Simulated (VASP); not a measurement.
Set up this calculation in VASP 6.6.1, as the native input.

```yaml
Task: single point
Functional: PBEsol
Potentials_or_basis: VASP PAW PBE potentials, release 64 (Ti_sv, Zn)
Cutoff: 520 eV
k_mesh: 12 × 12 × 12
Occupations: gaussian, width 0.1 eV
Spin: no spin polarisation
Dipole_correction: no
Further_INCAR_settings: ALGO = Normal; EDIFF = 1e-06; NBANDS = 19
```

The structure of TiZn lies in POSCAR:

```
TiZn
1.0
    2.9988601422      0.0000000000      0.0000000000
    0.0000000000      3.0457163557      0.0000000000
    0.0000000000      0.0000000000      2.9988601422
Ti Zn
1 1
Direct
    0.5000000000      0.5000000000      0.5000000000
    0.0000000000      0.0000000000      0.0000000000
```

The cell comes from a database or a generator and needn't be the stable form of this composition.

The cell isn't the ideal one: strained and moved within a subgroup.

One way to write it, as run:

INCAR

```
  ALGO = Normal
  EDIFF = 1E-6
  ENCUT = 520
  GGA = PS
  ISIF = 2
  ISMEAR = 0
  LASPH = True
  LCHARG = False
  LREAL = False
  LWAVE = False
  NBANDS = 19
  NELM = 100
  PREC = Accurate
  SIGMA = 0.1
```

KPOINTS

```
k-points
0
Gamma
  12 12 12
```

Potentials or basis: VASP PAW PBE potentials, release 64 (Ti_sv, Zn).

Run with:

```bash
$ cat potpaw_PBE.64/Ti_sv/POTCAR potpaw_PBE.64/Zn/POTCAR > POTCAR
$ mpirun -np 1 vasp_std > vasp.out
```

It gave:

* Pressure: 13.1 GPa
* Band gap on the k mesh: none (metal or under the smearing width)

Caveat: the PAW data sets were made with another functional, which shifts forces and pressure a little.

It took 57 s on 1 thread of AMD EPYC 7R43 64-Core Processor (Zen 3), with other jobs on the host, peak memory 0.19 GiB.
